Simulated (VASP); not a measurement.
# Cu2P2O7 with r2SCAN: from relaxation to properties, part 2 of 9

Aim: relax Cu2P2O7, then compute properties on the relaxed cell. The start is a cell from a database of measured crystal structures.

VASP 6.6.1; r2SCAN, no spin polarisation; plane waves and PAW (Cu, P, O).

So far: Starting point; Full relaxation (r2SCAN).

**2. Full relaxation (r2SCAN) (continued)**

From OUTCAR (step 2):

```text
ion  position               nearest neighbor table
   1  0.669  0.295  0.507-  22 1.92  16 1.94  13 1.98  11 1.99  18 2.33
   2  0.705  0.331  0.993-  21 1.92  15 1.94  14 1.98  12 1.99  17 2.33
   3  0.331  0.705  0.493-  20 1.92  18 1.94  11 1.98  13 1.99  16 2.33
   4  0.295  0.669  0.007-  19 1.92  17 1.94  12 1.98  14 1.99  15 2.33
   5  0.190  0.205  0.206-  19 1.50  15 1.51  11 1.54   9 1.58
   6  0.795  0.810  0.294-  20 1.50  16 1.51  12 1.54   9 1.58
   7  0.810  0.795  0.794-  21 1.50  17 1.51  13 1.54  10 1.58
   8  0.205  0.190  0.706-  22 1.50  18 1.51  14 1.54  10 1.58
   9  0.953  0.047  0.250-   5 1.58   6 1.58
  10  0.047  0.953  0.750-   7 1.58   8 1.58
  11  0.376  0.376  0.361-   5 1.54   3 1.98   1 1.99
  12  0.624  0.624  0.139-   6 1.54   4 1.98   2 1.99
  13  0.624  0.624  0.639-   7 1.54   1 1.98   3 1.99
  14  0.376  0.376  0.861-   8 1.54   2 1.98   4 1.99
  15  0.065  0.377  0.113-   5 1.51   2 1.94   4 2.33
  16  0.623  0.935  0.387-   6 1.51   1 1.94   3 2.33
  17  0.935  0.623  0.887-   7 1.51   4 1.94   2 2.33
  18  0.377  0.065  0.613-   8 1.51   3 1.94   1 2.33
  19  0.329  0.028  0.118-   5 1.50   4 1.92
  20  0.972  0.671  0.382-   6 1.50   3 1.92
  21  0.671  0.972  0.882-   7 1.50   2 1.92
  22  0.028  0.329  0.618-   8 1.50   1 1.92

  LATTYP: Found a base centered monoclinic cell.
 ALAT       =     6.8950000000
 B/A-ratio  =     1.1766497462
 C/A-ratio  =     1.3290790428
 COS(beta)  =    -0.3357803894

 Subroutine GETGRP returns: Found  4 space group operations
 (whereof  2 operations were pure point group operations)

The static configuration has the point symmetry S_2 .
 The point group associated with its full space group is C_2h.

 Found     24 irreducible k-points:

   k-points           NKPTS =     24   k-points in BZ     NKDIM =     24   number of bands    NBANDS=     96

   dimension x,y,z NGX =    40 NGY =   40 NGZ =   70
   dimension x,y,z NGXF=    80 NGYF=   80 NGZF=  140

   ENCUT  =  520.0 eV  38.22 Ry    6.18 a.u.   9.90  9.90 17.04*2*pi/ulx,y,z

   NELECT =     148.0000    total number of electrons

 k-points in reciprocal lattice and weights: Automatic mesh
   0.00000000  0.00000000  0.00000000       0.013
   0.20000000  0.00000000  0.00000000       0.053
   0.40000000 -0.00000000  0.00000000       0.053
   0.20000000  0.20000000  0.00000000       0.027
   0.40000000  0.20000000  0.00000000       0.053
  -0.40000000  0.20000000 -0.00000000       0.053
  -0.20000000  0.20000000  0.00000000       0.027
   0.40000000  0.40000000  0.00000000       0.027
  -0.40000000  0.40000000  0.00000000       0.027
[...]
-0.20000000 -0.40000000  0.33333333       0.053
  -0.20000000 -0.20000000  0.33333333       0.027

 average (electrostatic) potential at core
       1 -72.5856       2 -72.5856       3 -72.5856       4 -72.5856       5 -89.8926
       6 -89.8926       7 -89.8926       8 -89.8926       9 -76.8204      10 -76.8204
      11 -75.8028      12 -75.8028      13 -75.8028      14 -75.8028      15 -75.2811
      16 -75.2811      17 -75.2811      18 -75.2811      19 -75.1635      20 -75.1635
      21 -75.1635      22 -75.1635

 E-fermi :   3.5462

 k-point     1 :       0.0000    0.0000    0.0000
  band No.  band energies     occupation
    ...
     70       2.5207      2.00000
     71       2.5250      2.00000
     72       2.7503      2.00000
     73       2.7556      2.00000
     74       3.5656      0.58424
     75       3.6259      0.02421
     76       4.1846      0.00000
     77       7.7340      0.00000
     78      10.0277      0.00000
     79      10.4795      0.00000
    ...

 k-point     2 :       0.2000    0.0000    0.0000
  band No.  band energies     occupation
    ...
     70       2.5211      2.00000
     71       2.6091      2.00000
     72       2.7223      2.00000
     73       2.9972      2.00000
     74       3.5195      1.54939
     75       3.6047      0.09819
     76       4.0040      0.00000
     77       8.2146      0.00000
     78      10.1985      0.00000
     79      10.5793      0.00000
    ...

 k-point     3 :       0.4000   -0.0000    0.0000
  band No.  band energies     occupation
    ...
     70       2.5423      2.00000
     71       2.5971      2.00000
     72       2.7598      2.00000
     73       3.3700      2.00000
     74       3.3895      1.99999
     75       3.5992      0.13400
     76       3.6543      0.00224
     77       9.3705      0.00000
     78      10.4304      0.00000
     79      10.6165      0.00000
    ...

  Total        0.0872164      0.1121673      0.0248198      0.0000000      0.0000000      0.0534462
  in kB        0.5720975      0.7357637      0.1628062      0.0000000      0.0000000      0.3505817
  external PRESSURE =       0.4902225 kB  Pullay stress =       0.0000000 kB

  energy-cutoff  :      520.00
  volume of cell :      244.25
      direct lattice vectors                 reciprocal lattice vectors
     3.491394482 -4.081305408 -0.014136363     0.143422484 -0.122509822  0.052663343
     3.491394482  4.081305408 -0.014136363     0.143422484  0.122509822  0.052663343
    -3.151722018  0.000000000  8.583348040     0.000472420  0.000000000  0.116678123

 POSITION                                       TOTAL-FORCE (eV/Angst)
 -----------------------------------------------------------------------------------
      1.76643     -1.54911      4.33251        -0.004529      0.002254     -0.000404
      0.48878     -1.54911      8.51424         0.004529      0.002254      0.000404
      2.06464      1.54911      4.22257         0.004529     -0.002254      0.000404
      3.34229      1.54911      0.04083        -0.004529     -0.002254     -0.000404
      0.71736      0.06402      1.76600         0.001594     -0.001924      0.002407
      4.68957      0.06402      2.49740        -0.001594     -0.001924     -0.002407
      3.11371     -0.06402      6.78908        -0.001594      0.001924     -0.002407
     -0.85850     -0.06402      6.05767         0.001594      0.001924      0.002407
      2.70346     -3.72395      2.13170        -0.000000      0.007079      0.000000
      1.12760      3.72395      6.42337        -0.000000     -0.007079      0.000000
      1.47520      0.00164      3.11703        -0.002809      0.001478     -0.000060
      3.93173      0.00164      1.14637         0.002809      0.001478      0.000060
      2.35587     -0.00164      5.43804         0.002809     -0.001478      0.000060
     -0.10066     -0.00164      7.40871        -0.002809     -0.001478     -0.000060
      1.17772      1.27159      0.97385        -0.001500      0.000888      0.002952
      4.22921      1.27159      3.28955         0.001500      0.000888     -0.002952
      2.65335     -1.27159      7.58123         0.001500     -0.000888     -0.002952
     -0.39814     -1.27159      5.26552        -0.001500     -0.000888      0.002952
      0.86046     -1.22721      1.01658        -0.008575      0.000723      0.003897
      4.54646     -1.22721      3.24682         0.008575      0.000723     -0.003897
      2.97060      1.22721      7.53850         0.008575     -0.000723     -0.003897
     -0.71540      1.22721      5.30825        -0.008575     -0.000723      0.003897
 -----------------------------------------------------------------------------------
    total drift:                                0.000000      0.000000      0.000000

  FREE ENERGIE OF THE ION-ELECTRON SYSTEM (eV)
  ---------------------------------------------------
  free  energy   TOTEN  =      -201.5313932032 eV

  energy  without entropy=     -201.5076259028  energy(sigma->0) =     -201.51950955

 reached required accuracy - stopping structural energy minimisation

 total charge
# of ion       s       p       d       tot
------------------------------------------
    1        0.313   0.359   9.131   9.804
    2        0.313   0.359   9.131   9.804
    3        0.313   0.359   9.131   9.804
    4        0.313   0.359   9.131   9.804
    5        0.896   1.503   0.000   2.399
    6        0.896   1.503   0.000   2.399
    7        0.896   1.503   0.000   2.399
    8        0.896   1.503   0.000   2.399
    9        1.555   3.761   0.000   5.316
   10        1.555   3.761   0.000   5.316
   11        1.575   3.595   0.000   5.169
   12        1.575   3.595   0.000   5.169
   13        1.575   3.595   0.000   5.169
   14        1.575   3.595   0.000   5.169
   15        1.574   3.617   0.000   5.191
   16        1.574   3.617   0.000   5.191
   17        1.574   3.617   0.000   5.191
   18        1.574   3.617   0.000   5.191
   19        1.571   3.624   0.000   5.195
   20        1.571   3.624   0.000   5.195
   21        1.571   3.624   0.000   5.195
   22        1.571   3.624   0.000   5.195
--------------------------------------------------
tot         26.827  58.311  36.524 121.662

[... 3 further parts left out ...]
```

CONTCAR:

```
Cu2P2O7
   1.00000000000000
     3.4913944820113132   -4.0813054081371325   -0.0141363625151509
     3.4913944820113132    4.0813054081371325   -0.0141363625151509
    -3.1517220178813528    0.0000000000000000    8.5833480399005442
  Cu              P               O
     4     4    14
Direct
     0.6712906141176274    0.2917283905475369    0.5063433623001070
     0.7082716094524631    0.3287093858823729    0.9936566376998930
     0.3287093858823729    0.7082716094524631    0.4936566376998930
     0.2917283905475369    0.6712906141176274    0.0063433623001070
     0.1880462677077187    0.2037321383231112    0.2063922874432469
     0.7962678616768886    0.8119537322922815    0.2936077125567531
     0.8119537322922815    0.7962678616768886    0.7936077125567532
     0.2037321383231112    0.1880462677077187    0.7063922874432468
     0.9562208141751816    0.0437791858248183    0.2500000000000000
     0.0437791858248183    0.9562208141751816    0.7500000000000000
     0.3755296090728079    0.3759302202199916    0.3643866317935422
     0.6240697797800085    0.6244703909271920    0.1356133682064579
     0.6244703909271920    0.6240697797800085    0.6356133682064579
     0.3759302202199916    0.3755296090728079    0.8643866317935421
     0.0644153124886014    0.3759803735160848    0.1141831193209367
     0.6240196264839154    0.9355846875113987    0.3858168806790631
     0.9355846875113987    0.6240196264839154    0.8858168806790633
     0.3759803735160848    0.0644153124886014    0.6141831193209367
     0.3272913488734722    0.0266013310137334    0.1190189529426375
     0.9733986689862665    0.6727086511265277    0.3809810470573625
     0.6727086511265277    0.9733986689862665    0.8809810470573627
     0.0266013310137334    0.3272913488734722    0.6190189529426373
```

This run has no spin polarisation, although Cu can carry a moment. The PAW data sets were made with PBE, which is usual practice but a small mismatch for other functionals. Oxides and halides of Cu are often magnetic insulators, and a metal at this level, without U or exact exchange, may be an artefact. The run keeps the 4 symmetry operations of its start, so it cannot find a distortion of lower symmetry.

Relaxation path (22 of 24):

| step | energy less that of the first step (eV) | largest force (eV/Å) | pressure (GPa) | volume (Å³) |
| --- | --- | --- | --- | --- |
| 1 | 0.0000 | 0.3770 | 1.30 | 241.43 |
| 2 | 0.0525 | 1.0005 | -2.73 | 244.56 |
| 3 | -0.0193 | 0.1907 | -0.12 | 242.48 |
| 4 | -0.0348 | 0.3116 | -0.23 | 243.18 |
| 5 | -0.0350 | 0.2752 | -0.24 | 243.12 |
| 6 | -0.0386 | 0.2946 | 0.17 | 242.98 |
| 8 | -0.0440 | 0.1918 | 0.47 | 243.01 |
| 9 | -0.0446 | 0.1058 | 0.32 | 243.01 |
| 10 | -0.0478 | 0.0833 | 0.01 | 243.57 |
| 11 | -0.0479 | 0.0875 | -0.04 | 243.64 |
| 12 | -0.0491 | 0.0947 | -0.01 | 243.78 |
| 13 | -0.0491 | 0.1208 | 0.01 | 243.81 |
| 14 | -0.0498 | 0.0650 | 0.01 | 243.89 |
| 15 | -0.0502 | 0.0223 | 0.05 | 243.98 |
| 16 | -0.0504 | 0.0178 | 0.03 | 244.02 |
| 17 | -0.0508 | 0.0450 | 0.02 | 244.16 |
| 19 | -0.0510 | 0.0326 | -0.02 | 244.26 |
| 20 | -0.0511 | 0.0160 | -0.06 | 244.32 |
| 21 | -0.0511 | 0.0157 | -0.02 | 244.30 |
| 22 | -0.0512 | 0.0113 | 0.04 | 244.25 |
| 23 | -0.0512 | 0.0122 | 0.04 | 244.23 |
| 24 | -0.0512 | 0.0094 | 0.05 | 244.25 |

| cell as run | before | after | change |
| --- | --- | --- | --- |
| a (Å) | 5.324 | 5.371 | +0.9 % |
| b (Å) | 5.324 | 5.371 | +0.9 % |
| c (Å) | 9.164 | 9.144 | -0.2 % |
| α (°) | 102.56 | 103.09 | +0.5 % |
| β (°) | 102.56 | 103.09 | +0.5 % |
| γ (°) | 99.28 | 98.91 | -0.4 % |
| volume (Å³/atom) | 10.97 | 11.10 | +1.2 % |

The atoms that moved most (Å, as changes of fractional coordinates times the final cell):

| atom | dx | dy | dz | length |
| --- | --- | --- | --- | --- |
| O14 | -0.009 | 0.000 | 0.026 | 0.027 |
| O11 | -0.009 | 0.000 | 0.026 | 0.027 |
| O12 | 0.009 | 0.000 | -0.026 | 0.027 |
| O13 | 0.009 | 0.000 | -0.026 | 0.027 |
| O10 | 0.000 | 0.023 | 0.000 | 0.023 |
| O9 | 0.000 | -0.023 | 0.000 | 0.023 |
| Cu3 | 0.000 | 0.022 | 0.006 | 0.023 |
| Cu2 | 0.000 | -0.022 | 0.006 | 0.023 |

The relaxed structure:

```cif
data_structure
_symmetry_space_group_name_H-M 'P 1'
_symmetry_Int_Tables_number 1
_cell_length_a 5.3709
_cell_length_b 5.3709
_cell_length_c 9.1437
_cell_angle_alpha 103.093
_cell_angle_beta 103.093
_cell_angle_gamma 98.908
_cell_volume 244.25
loop_
_atom_site_label
_atom_site_type_symbol
_atom_site_fract_x
_atom_site_fract_y
_atom_site_fract_z
_atom_site_occupancy
Cu1 Cu 0.67129 0.29173 0.50634 1
Cu2 Cu 0.70827 0.32871 0.99366 1
Cu3 Cu 0.32871 0.70827 0.49366 1
Cu4 Cu 0.29173 0.67129 0.00634 1
P5 P 0.18805 0.20373 0.20639 1
P6 P 0.79627 0.81195 0.29361 1
P7 P 0.81195 0.79627 0.79361 1
P8 P 0.20373 0.18805 0.70639 1
O9 O 0.95622 0.04378 0.25000 1
O10 O 0.04378 0.95622 0.75000 1
O11 O 0.37553 0.37593 0.36439 1
O12 O 0.62407 0.62447 0.13561 1
O13 O 0.62447 0.62407 0.63561 1
O14 O 0.37593 0.37553 0.86439 1
O15 O 0.06442 0.37598 0.11418 1
O16 O 0.62402 0.93558 0.38582 1
O17 O 0.93558 0.62402 0.88582 1
O18 O 0.37598 0.06442 0.61418 1
O19 O 0.32729 0.02660 0.11902 1
O20 O 0.97340 0.67271 0.38098 1
O21 O 0.67271 0.97340 0.88098 1
O22 O 0.02660 0.32729 0.61902 1
```

This step gave:

- electrons: 148
- bands: 96
- irreducible k-points: 24
- symmetry operations: 4
- free energy (TOTEN): -201.5314 eV
- energy at zero smearing: -201.5195 eV
- Fermi energy: 3.546 eV
- pressure: 0.04902 GPa
- metallic: yes
- SCF cycles over all ionic steps: 180

It ends with a largest force of 0.009 eV/Å and a pressure of 0.05 GPa. The volume lies +1.2 % from that of the database's start.

Wall times in the study that this comes from, which may hold more runs than are used here (VASP, r2SCAN, Cu2P2O7, 22 atoms, cutoff 520 eV), all on 8 MPI ranks of Intel Xeon 6975P-C (Granite Rapids), shared host:

| run | k-mesh | runs | wall time |
| --- | --- | --- | --- |
| cell relaxation | 5×5×3 | 2 | 3.8 to 36 min each |
| SCF | 5×5×3 | 7 | 2.6 to 3.6 min each |
| SCF and bands | 5×5×3 | 1 | 16 min |
| SCF and DOS | 7×7×4 | 1 | 9.8 min |
| SCF and field gradients | 5×5×3 | 1 | 3.4 min |

[end of part 2 of 9]

[Lines on the potential files, build, host, timing and source positions are cut from VASP's logs without a mark.]

[Logs are printed without paths, hosts, clocks, repeated set-up lines and the standing remarks that a program may print on its own settings, such as how far it seeks lower states.]

[Hosts, paths, dates, database ids (printed as entryN), source tags and the programs' standing remarks are cut or masked in the printed files.]

[A measured line is paired with the nearest computed mode of its activity, which favours agreement.]

[In band tables of VASP the shares of atoms and orbitals are scaled to a sum of 1 inside the atoms' spheres.]
